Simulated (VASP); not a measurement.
# LuP (Fm-3m) in VASP: a series of runs

Runs on LuP. Level: PBEsol. Tasks: vibrations by perturbation theory.

Everything below comes from runs of VASP 6.6.1. Logs are shortened: lines on timing, memory, paths and dates and some standing lists are left out, and cuts for length are marked.

### 1 The cell of the first run

Symmetry: Fm-3m, No. 225, cubic system. The conventional cell has a = 5.447 Å, b = 5.447 Å, c = 5.447 Å, α = 90.00°, β = 90.00°, γ = 90.00°. Within 3.6 Å of Lu (site symmetry m-3m) lie 6 P at 2.72 Å. P (site symmetry m-3m) has 6 Lu at 2.72 Å within 3.6 Å.

### 2 Vibrations by perturbation theory, PBEsol

The input, INCAR:

```
  ALGO = Normal
  EDIFF = 1E-8
  ENCUT = 520
  GGA = PS
  IBRION = 8
  ISIF = 2
  ISMEAR = -1
  LASPH = True
  LCHARG = False
  LREAL = False
  LWAVE = False
  NELM = 80
  NSW = 1
  PREC = Accurate
  SIGMA = 0.08
```

The input, KPOINTS:

```
k-points
0
Gamma
  10 10 10
```

The input, POSCAR:

```
LuP
1.0
    0.0000000000      2.7235763997      2.7235763997
    2.7235763997      0.0000000000      2.7235763997
    2.7235763997      2.7235763997      0.0000000000
Lu P
1 1
Direct
    0.0000000000      0.0000000000      0.0000000000
    0.5000000000      0.5000000000      0.5000000000
```

Potentials or basis: VASP PAW PBE potentials, release 64 (Lu, P).

Started as:

```bash
cat potpaw_PBE.64/Lu/POTCAR potpaw_PBE.64/P/POTCAR > POTCAR
mpirun -np 1 vasp_std > vasp.out
```

OUTCAR:

```text
EDIFF = 1E-8
   ENCUT = 520
   GGA = PS
   IBRION = 8
   ISIF = 2
   ISMEAR = -1
   LASPH = True
   LREAL = False
   NELM = 80
   NSW = 1
   PREC = Accurate

 ion  position               nearest neighbor table
   1  0.000  0.000  0.000-   2 2.72   2 2.72   2 2.72   2 2.72   2 2.72   2 2.72
   2  0.500  0.500  0.500-   1 2.72   1 2.72   1 2.72   1 2.72   1 2.72   1 2.72

  LATTYP: Found a face centered cubic cell.
 ALAT       =     5.4471527994

  Lattice vectors:

 A1 = (   0.0000000000,   2.7235763997,   2.7235763997)
 A2 = (   2.7235763997,   0.0000000000,   2.7235763997)
 A3 = (   2.7235763997,   2.7235763997,   0.0000000000)

Analysis of symmetry for initial positions (statically):
=====================================================================
 Subroutine PRICEL returns:
 Original cell was already a primitive cell.

 Routine SETGRP: Setting up the symmetry group for a
 face centered cubic supercell.

 Subroutine GETGRP returns: Found 48 space group operations
 (whereof 48 operations were pure point group operations)
 out of a pool of 48 trial point group operations.

The static configuration has the point symmetry O_h .

Analysis of symmetry for dynamics (positions and initial velocities):
=====================================================================
 Subroutine PRICEL returns:
 Original cell was already a primitive cell.

 Routine SETGRP: Setting up the symmetry group for a
 face centered cubic supercell.

 Subroutine GETGRP returns: Found 48 space group operations
 (whereof 48 operations were pure point group operations)
 out of a pool of 48 trial point group operations.

The dynamic configuration has the point symmetry O_h .

 Subroutine INISYM returns: Found 48 space group operations
 (whereof 48 operations are pure point group operations),
 and found     1 'primitive' translations

----------------------------------------------------------------------------------------

                                     Primitive cell

  volume of cell :      40.4063

  direct lattice vectors                    reciprocal lattice vectors
     0.000000000  2.723576400  2.723576400    -0.183582146  0.183582146  0.183582146
     2.723576400  0.000000000  2.723576400     0.183582146 -0.183582146  0.183582146
     2.723576400  2.723576400  0.000000000     0.183582146  0.183582146 -0.183582146

  length of vectors
     3.851718683  3.851718683  3.851718683     0.317973604  0.317973604  0.317973604

  position of ions in fractional coordinates (direct lattice)
     0.000000000  0.000000000  0.000000000
     0.500000000  0.500000000  0.500000000

  ion indices of the primitive-cell ions
   primitive index   ion index
                 1           1
                 2           2

----------------------------------------------------------------------------------------

 KPOINTS: k-points

Automatic generation of k-mesh.
 Grid dimensions read from file:
 generate k-points for:   10   10   10

 Generating k-lattice:

  Cartesian coordinates                     Fractional coordinates (reciprocal lattice)
    -0.018358215  0.018358215  0.018358215     0.100000000  0.000000000  0.000000000
     0.018358215 -0.018358215  0.018358215     0.000000000  0.100000000  0.000000000
     0.018358215  0.018358215 -0.018358215     0.000000000  0.000000000  0.100000000

  Length of vectors
     0.031797360  0.031797360  0.031797360

  Shift w.r.t. Gamma in fractional coordinates (k-lattice)
     0.000000000  0.000000000  0.000000000

 Subroutine IBZKPT returns following result:
 ===========================================

 Found     47 irreducible k-points:

 Following reciprocal coordinates:
            Coordinates               Weight
  0.000000  0.000000  0.000000      1.000000
  0.100000  0.000000  0.000000      8.000000
  0.200000  0.000000  0.000000      8.000000
  0.300000  0.000000  0.000000      8.000000
  0.400000  0.000000  0.000000      8.000000
  0.500000  0.000000  0.000000      4.000000
[... 16 lines left out ...]
  0.300000  0.300000  0.000000      6.000000
  0.400000  0.300000  0.000000     24.000000
 [... further k-points ...]
   k-points           NKPTS =     47   k-points in BZ     NKDIM =     47   number of bands    NBANDS=     19
   number of dos      NEDOS =    301   number of ions     NIONS =      2
   total plane-waves  NPLWV =  27000
   dimension x,y,z NGX =    30 NGY =   30 NGZ =   30
   dimension x,y,z NGXF=    60 NGYF=   60 NGZF=   60
   ions per type =               1   1
   NGX,Y,Z   is equivalent  to a cutoff of  12.95, 12.95, 12.95 a.u.
   NGXF,Y,Z  is equivalent  to a cutoff of  25.90, 25.90, 25.90 a.u.
 SYSTEM =  unknown system
   PREC   = accura    normal or accurate (medium, high low for compatibility)
   ISTART =      0    job   : 0-new  1-cont  2-samecut
   ICHARG =      2    charge: 1-file 2-atom 10-const
   ISPIN  =      1    spin polarized calculation?
   LNONCOLLINEAR =      F non collinear calculations
   LSORBIT =      F    spin-orbit coupling
   LASPH  =      T    aspherical Exc in radial PAW
   ENCUT  =  520.0 eV  38.22 Ry    6.18 a.u.   7.16  7.16  7.16*2*pi/ulx,y,z
   NELM   =     80;   NELMIN=  2; NELMDL= -5     # of ELM steps
   EDIFF  = 0.1E-07   stopping-criterion for ELM
   LREAL  =      F    real-space projection
   EDIFFG = 0.1E-06   stopping-criterion for IOM
   NSW    =      1    number of steps for IOM
   IBRION =      8    ionic relax: 0-MD 1-quasi-New 2-CG
   NFREE  =      0    steps in history (QN), initial steepest desc. (CG)
   ISIF   =      2    stress and relaxation
   ISYM   =      2    0-nonsym 1-usesym 2-fastsym
   POTIM  = 0.5000    time-step for ionic-motion
   TEBEG  =    0.0;   TEEND  =   0.0 temperature during run
   PSTRESS=    0.0 pullay stress
   NELECT =      30.0000    total number of electrons
   NUPDOWN=      -1.0000    fix difference up-down
   EMIN   =  10.00;   EMAX   =-10.00  energy-range for DOS
   EFERMI =   0.00;   METHOD = LEGACY
   ISMEAR =    -1;   SIGMA  =   0.08  broadening in eV -4-tet -1-fermi 0-gaus
   EFERMI_NEDOS =   21; number of points for ismear=-14 and -15
   IALGO  =     38    algorithm
   IMIX   =      4    mixing-type and parameters
     AMIX     =   0.40;   BMIX     =  1.00
     AMIX_MAG =   1.60;   BMIX_MAG =  1.00
  volume/ion in A,a.u.               =      20.20       136.34
  Fermi-wavevector in a.u.,A,eV,Ry     =   1.482401  2.801332 29.898974  2.197513
  Thomas-Fermi vector in A             =   2.596192
   LORBIT       =      0    0 simple, 1 ext, 2 COOP (PROOUT), +10 PAW based schemes
   GGA     = PS    functional components
   LHFCALC =     F    Hartree Fock is set to
   AEXX    =    0.0000 exact exchange contribution
   IVDW    =     0    specifies the selected vdW correction
   LEPSILON=     F    determine dielectric tensor
   LRPA    =     F    only Hartree local field effects (RPA)
 non-spin polarized calculation
  energy-cutoff  :      520.00
  volume of cell :       40.41
 maximum number of plane-waves:      1106
 NGX is ok and might be reduce to    30
   NGX = 15   NGY = 15   NGZ = 15

--------------------------------------- Ionic step        1  -------------------------------------------

 number of electron      30.0000007 magnetization

 Free energy of the ion-electron system (eV)
  ---------------------------------------------------
  ext. energy  EPLUGINS =         0.00000000
  ---------------------------------------------------
  free energy    TOTEN  =       -13.91350283 eV

  energy without entropy =      -13.90754833  energy(sigma->0) =      -13.91052558

 E-fermi :   4.2997     XC(G=0): -11.3023

 val. band max:        4.1586041715   @ k =   0.3000   0.3000   0.0000
 cond. band min:       4.3012771177   @ k =   0.1000   0.0000   0.0000
 fundamental gap:      0.1426729462
 Fermi energy:         4.2997042644

 k-point     1 :       0.0000    0.0000    0.0000
  band No.  band energies     occupation
      1     -51.2290      2.00000
      2     -21.8583      2.00000
      3     -21.8583      2.00000
      4     -21.8583      2.00000
      5      -6.9595      2.00000
      6      -0.1102      2.00000
[... 505 lines left out ...]
      6      -0.0919      2.00000
[... 11 lines left out ...]
     18       9.1455      0.00000
     19      10.0372      0.00000

 [... further k-points ...]

------------------------ aborting loop because EDIFF is reached ----------------------------------------

  FORCE on cell =-STRESS in cart. coord.  units (eV):
  Direction    XX          YY          ZZ          XY          YZ          ZX
  --------------------------------------------------------------------------------------
  -------------------------------------------------------------------------------------
  Total        0.0889460      0.0889460      0.0889460      0.0000000      0.0000000      0.0000000
  in kB        3.5268589      3.5268589      3.5268589      0.0000000      0.0000000      0.0000000
  external PRESSURE =       3.5268589 kB  Pullay stress =       0.0000000 kB

 VOLUME and BASIS-vectors are now :
 -----------------------------------------------------------------------------
  energy-cutoff  :      520.00
  volume of cell :       40.41
      direct lattice vectors                 reciprocal lattice vectors
     0.000000000  2.723576400  2.723576400    -0.183582146  0.183582146  0.183582146
     2.723576400  0.000000000  2.723576400     0.183582146 -0.183582146  0.183582146
     2.723576400  2.723576400  0.000000000     0.183582146  0.183582146 -0.183582146

 POSITION                                       TOTAL-FORCE (eV/Angst)
 -----------------------------------------------------------------------------------
      0.00000      0.00000      0.00000         0.000000      0.000000     -0.000000
      2.72358      2.72358      2.72358         0.000000     -0.000000      0.000000
 -----------------------------------------------------------------------------------
    total drift:                               -0.000000      0.000000      0.000000

  FREE ENERGIE OF THE ION-ELECTRON SYSTEM (eV)
  ---------------------------------------------------
  free  energy   TOTEN  =       -13.9135028269 eV

  energy  without entropy=      -13.9075483288  energy(sigma->0) =      -13.91052558

[... ionic steps 2 to 3 ...]

--------------------------------------- Ionic step        4  -------------------------------------------

------------------------ aborting loop because EDIFF is reached ----------------------------------------

[... ionic steps 5 to 6 ...]

--------------------------------------- Ionic step        7  -------------------------------------------

 Free energy of the ion-electron system (eV)
  ---------------------------------------------------
  ---------------------------------------------------
  free energy    TOTEN  =        -0.05000271 eV

  energy without entropy =       -0.05000271

------------------------ aborting loop because EDIFF is reached ----------------------------------------

 INTERNAL STRAIN TENSOR  FOR ION    2  DIRECTION 1   (eV/Angst):
 -----------------------------------------------------------------------------
    -0.00639 -0.00000  0.00000
     0.00000 -0.00438  0.00000
    -0.00000  0.00000 -0.00438

 INTERNAL STRAIN TENSOR FOR ION    2 for displacements in x,y,z  (eV/Angst):
          X           Y           Z          XY          YZ          ZX
  --------------------------------------------------------------------------------
  x     0.00000     0.00000     0.00000     0.00000     0.00000     0.00000
  y     0.00000     0.00000     0.00000     0.00000     0.00000     0.00000
  z     0.00000     0.00000     0.00000     0.00000     0.00000     0.00000

 SECOND DERIVATIVES (NOT SYMMETRIZED)
 ------------------------------------
               1X          1Y          1Z          2X          2Y          2Z
  1X    -6.659651    0.000000    0.000000    6.659651    0.000000    0.000000
  1Y     0.000000   -6.659651    0.000000    0.000000    6.659651    0.000000
  1Z     0.000000    0.000000   -6.659651    0.000000    0.000000    6.659651
  2X     6.635028    0.000000    0.000000   -6.635028    0.000000    0.000000
  2Y     0.000000    6.635028    0.000000    0.000000   -6.635028    0.000000
  2Z     0.000000    0.000000    6.635028    0.000000    0.000000   -6.635028

 Eigenvectors and eigenvalues of the dynamical matrix
 ----------------------------------------------------

   1 f  =    7.852140 THz    49.336452 2PiTHz  261.919207 cm-1    32.473828 meV
             X         Y         Z           dx          dy          dz
      0.000000  0.000000  0.000000     0.000000    0.388428   -0.000000
      2.723576  2.723576  2.723576    -0.000000   -0.921479   -0.000000
[... 21 lines left out ...]
   6 f/i=    0.005205 THz     0.032706 2PiTHz    0.173633 cm-1     0.021528 meV
             X         Y         Z           dx          dy          dz
      0.000000  0.000000  0.000000     0.915647   -0.068393    0.077696
      2.723576  2.723576  2.723576     0.385970   -0.028829    0.032751

--------------------------------------------------------------------------------------------------------

 ELASTIC MODULI CONTR FROM IONIC RELAXATION (kBar)
 Direction    XX          YY          ZZ          XY          YZ          ZX
 --------------------------------------------------------------------------------
 XX           0.0000      0.0000      0.0000      0.0000      0.0000      0.0000
 YY           0.0000      0.0000      0.0000      0.0000      0.0000      0.0000
 ZZ           0.0000      0.0000      0.0000      0.0000      0.0000      0.0000
 XY           0.0000      0.0000      0.0000      0.0000      0.0000      0.0000
 YZ           0.0000      0.0000      0.0000      0.0000      0.0000      0.0000
 ZX           0.0000      0.0000      0.0000      0.0000      0.0000      0.0000
 --------------------------------------------------------------------------------
```

Run time: 7.3 min. Hardware: 1 thread of Intel Xeon 6975P-C (Granite Rapids), shared host; peak memory 0.37 GiB.

What came out:

| Quantity | Value |
| --- | --- |
| Highest phonon frequency at Γ | 262 cm⁻¹ |

Phonon frequencies in cm⁻¹ (negative: imaginary):
```
              q point        frequencies
(0.000, 0.000, 0.000)  0 0 0 262 262 262
```

Caveat: the PAW data sets were made with another functional, which shifts forces and pressure a little; spin-orbit coupling is left out, which moves the levels of the heavy elements.

### 3 Vibrations by perturbation theory, PBEsol (20.61 Å³/atom)

This run uses another cell than the first one, of 20.61 Å³/atom.

The input, INCAR:

```
SYSTEM = LuP
ALGO = Normal ; EDIFF = 1E-8
ENCUT = 520 ; GGA = PS
IBRION = 8 ; ISIF = 2
ISMEAR = -1 ; LASPH = .TRUE.
LCHARG = .TRUE. ; LREAL = .FALSE.
LWAVE = .FALSE. ; NBANDS = 22
NELM = 80 ; NSW = 1
PREC = Accurate ; SIGMA = 0.08
```

The input, KPOINTS:

```
k-points
0
G
  10 10 10
  0 0 0
```

The input, POSCAR:

```
LuP
1.0
    0.0000000000      2.7416138552      2.7416138552
    2.7416138552      0.0000000000      2.7416138552
    2.7416138552      2.7416138552      0.0000000000
Lu P
1 1
Direct
    0.0000000000      0.0000000000      0.0000000000
    0.5000000000      0.5000000000      0.5000000000
```

Potentials or basis: VASP PAW PBE potentials, release 64 (Lu, P).

Started as:

```bash
cat potpaw_PBE.64/Lu/POTCAR potpaw_PBE.64/P/POTCAR > POTCAR
mpirun -np 1 vasp_std > vasp.out
```

OUTCAR:

```text
SYSTEM = LuP
   EDIFF = 1E-8
   ENCUT = 520
   GGA = PS
   IBRION = 8
   ISIF = 2
   ISMEAR = -1
   LASPH = .TRUE.
   LREAL = .FALSE.
   NELM = 80
   NSW = 1
   PREC = Accurate

 ion  position               nearest neighbor table
   1  0.000  0.000  0.000-   2 2.74   2 2.74   2 2.74   2 2.74   2 2.74   2 2.74
   2  0.500  0.500  0.500-   1 2.74   1 2.74   1 2.74   1 2.74   1 2.74   1 2.74

  LATTYP: Found a face centered cubic cell.
 ALAT       =     5.4832277104

  Lattice vectors:

 A1 = (   0.0000000000,   2.7416138552,   2.7416138552)
 A2 = (   2.7416138552,   0.0000000000,   2.7416138552)
 A3 = (   2.7416138552,   2.7416138552,   0.0000000000)

Analysis of symmetry for initial positions (statically):
=====================================================================
[... 831 lines left out ...]

------------------------ aborting loop because EDIFF is reached ----------------------------------------

 INTERNAL STRAIN TENSOR  FOR ION    2  DIRECTION 1   (eV/Angst):
 -----------------------------------------------------------------------------
    -0.00844  0.00000  0.00000
    -0.00000 -0.00345 -0.00000
     0.00000 -0.00000 -0.00345

 INTERNAL STRAIN TENSOR FOR ION    2 for displacements in x,y,z  (eV/Angst):
          X           Y           Z          XY          YZ          ZX
  --------------------------------------------------------------------------------
  x     0.00000     0.00000     0.00000     0.00000     0.00000     0.00000
  y     0.00000     0.00000     0.00000     0.00000     0.00000     0.00000
  z     0.00000     0.00000     0.00000     0.00000     0.00000     0.00000

 SECOND DERIVATIVES (NOT SYMMETRIZED)
 ------------------------------------
               1X          1Y          1Z          2X          2Y          2Z
  1X    -6.090108    0.000000    0.000000    6.090108    0.000000    0.000000
  1Y     0.000000   -6.090108    0.000000    0.000000    6.090108    0.000000
  1Z     0.000000    0.000000   -6.090108    0.000000    0.000000    6.090108
  2X     6.110481    0.000000    0.000000   -6.110481    0.000000    0.000000
  2Y     0.000000    6.110481    0.000000    0.000000   -6.110481    0.000000
  2Z     0.000000    0.000000    6.110481    0.000000    0.000000   -6.110481

 Eigenvectors and eigenvalues of the dynamical matrix
 ----------------------------------------------------

   1 f  =    7.531375 THz    47.321026 2PiTHz  251.219636 cm-1    31.147251 meV
             X         Y         Z           dx          dy          dz
      0.000000  0.000000  0.000000     0.000000    0.387268    0.000000
      2.741614  2.741614  2.741614     0.000000   -0.921967    0.000000
[... 21 lines left out ...]
   6 f/i=    0.004490 THz     0.028214 2PiTHz    0.149785 cm-1     0.018571 meV
             X         Y         Z           dx          dy          dz
      0.000000  0.000000  0.000000     0.000000   -0.921967    0.000000
      2.741614  2.741614  2.741614     0.000000   -0.387268    0.000000

--------------------------------------------------------------------------------------------------------

 ELASTIC MODULI CONTR FROM IONIC RELAXATION (kBar)
 Direction    XX          YY          ZZ          XY          YZ          ZX
 --------------------------------------------------------------------------------
 XX           0.0000      0.0000      0.0000      0.0000      0.0000      0.0000
 YY           0.0000      0.0000      0.0000      0.0000      0.0000      0.0000
 ZZ           0.0000      0.0000      0.0000      0.0000      0.0000      0.0000
 XY           0.0000      0.0000      0.0000      0.0000      0.0000      0.0000
 YZ           0.0000      0.0000      0.0000      0.0000      0.0000      0.0000
 ZX           0.0000      0.0000      0.0000      0.0000      0.0000      0.0000
 --------------------------------------------------------------------------------
```

OSZICAR:

```text
N       E                     dE             d eps       ncg     rms          rms(c)
DAV:   1     0.130277517368E+03    0.13028E+03   -0.11904E+04  2732   0.434E+03
DAV:   2    -0.338307235135E+01   -0.13366E+03   -0.12675E+03  2372   0.472E+02
[... 53 lines left out ...]
RMM:  15    -0.500452568417E-01   -0.27125E-07   -0.33993E-08 11894   0.455E-05    0.104E-04
RMM:  16    -0.500452117460E-01    0.45096E-07    0.23182E-08 11334   0.408E-05    0.763E-05
RMM:  17    -0.500451480254E-01    0.63721E-07   -0.53346E-08 11364   0.444E-05    0.354E-05
RMM:  18    -0.500451045769E-01    0.43449E-07   -0.15390E-08 11472   0.378E-05    0.706E-06
RMM:  19    -0.500450893472E-01    0.15230E-07   -0.43020E-08 11536   0.277E-05    0.506E-06
RMM:  20    -0.500450902294E-01   -0.88210E-09   -0.23933E-08  9982   0.223E-05    0.516E-06
 Linear response finished
```

Wall time 4.3 min (1 thread of Intel Xeon 6975P-C (Granite Rapids), shared host); peak memory 0.38 GiB.

Results:

```yaml
Highest_phonon_frequency_at_Γ: 251 cm⁻¹
```

Phonon frequencies in cm⁻¹ (negative: imaginary):
```csv
q point,frequencies
"(0.000, 0.000, 0.000)",0 0 0 251 251 251
```

Caveat: the cell stands under pressure or tension, which shifts response properties; the PAW data sets were made with another functional, which shifts forces and pressure a little; spin-orbit coupling is left out, which moves the levels of the heavy elements.
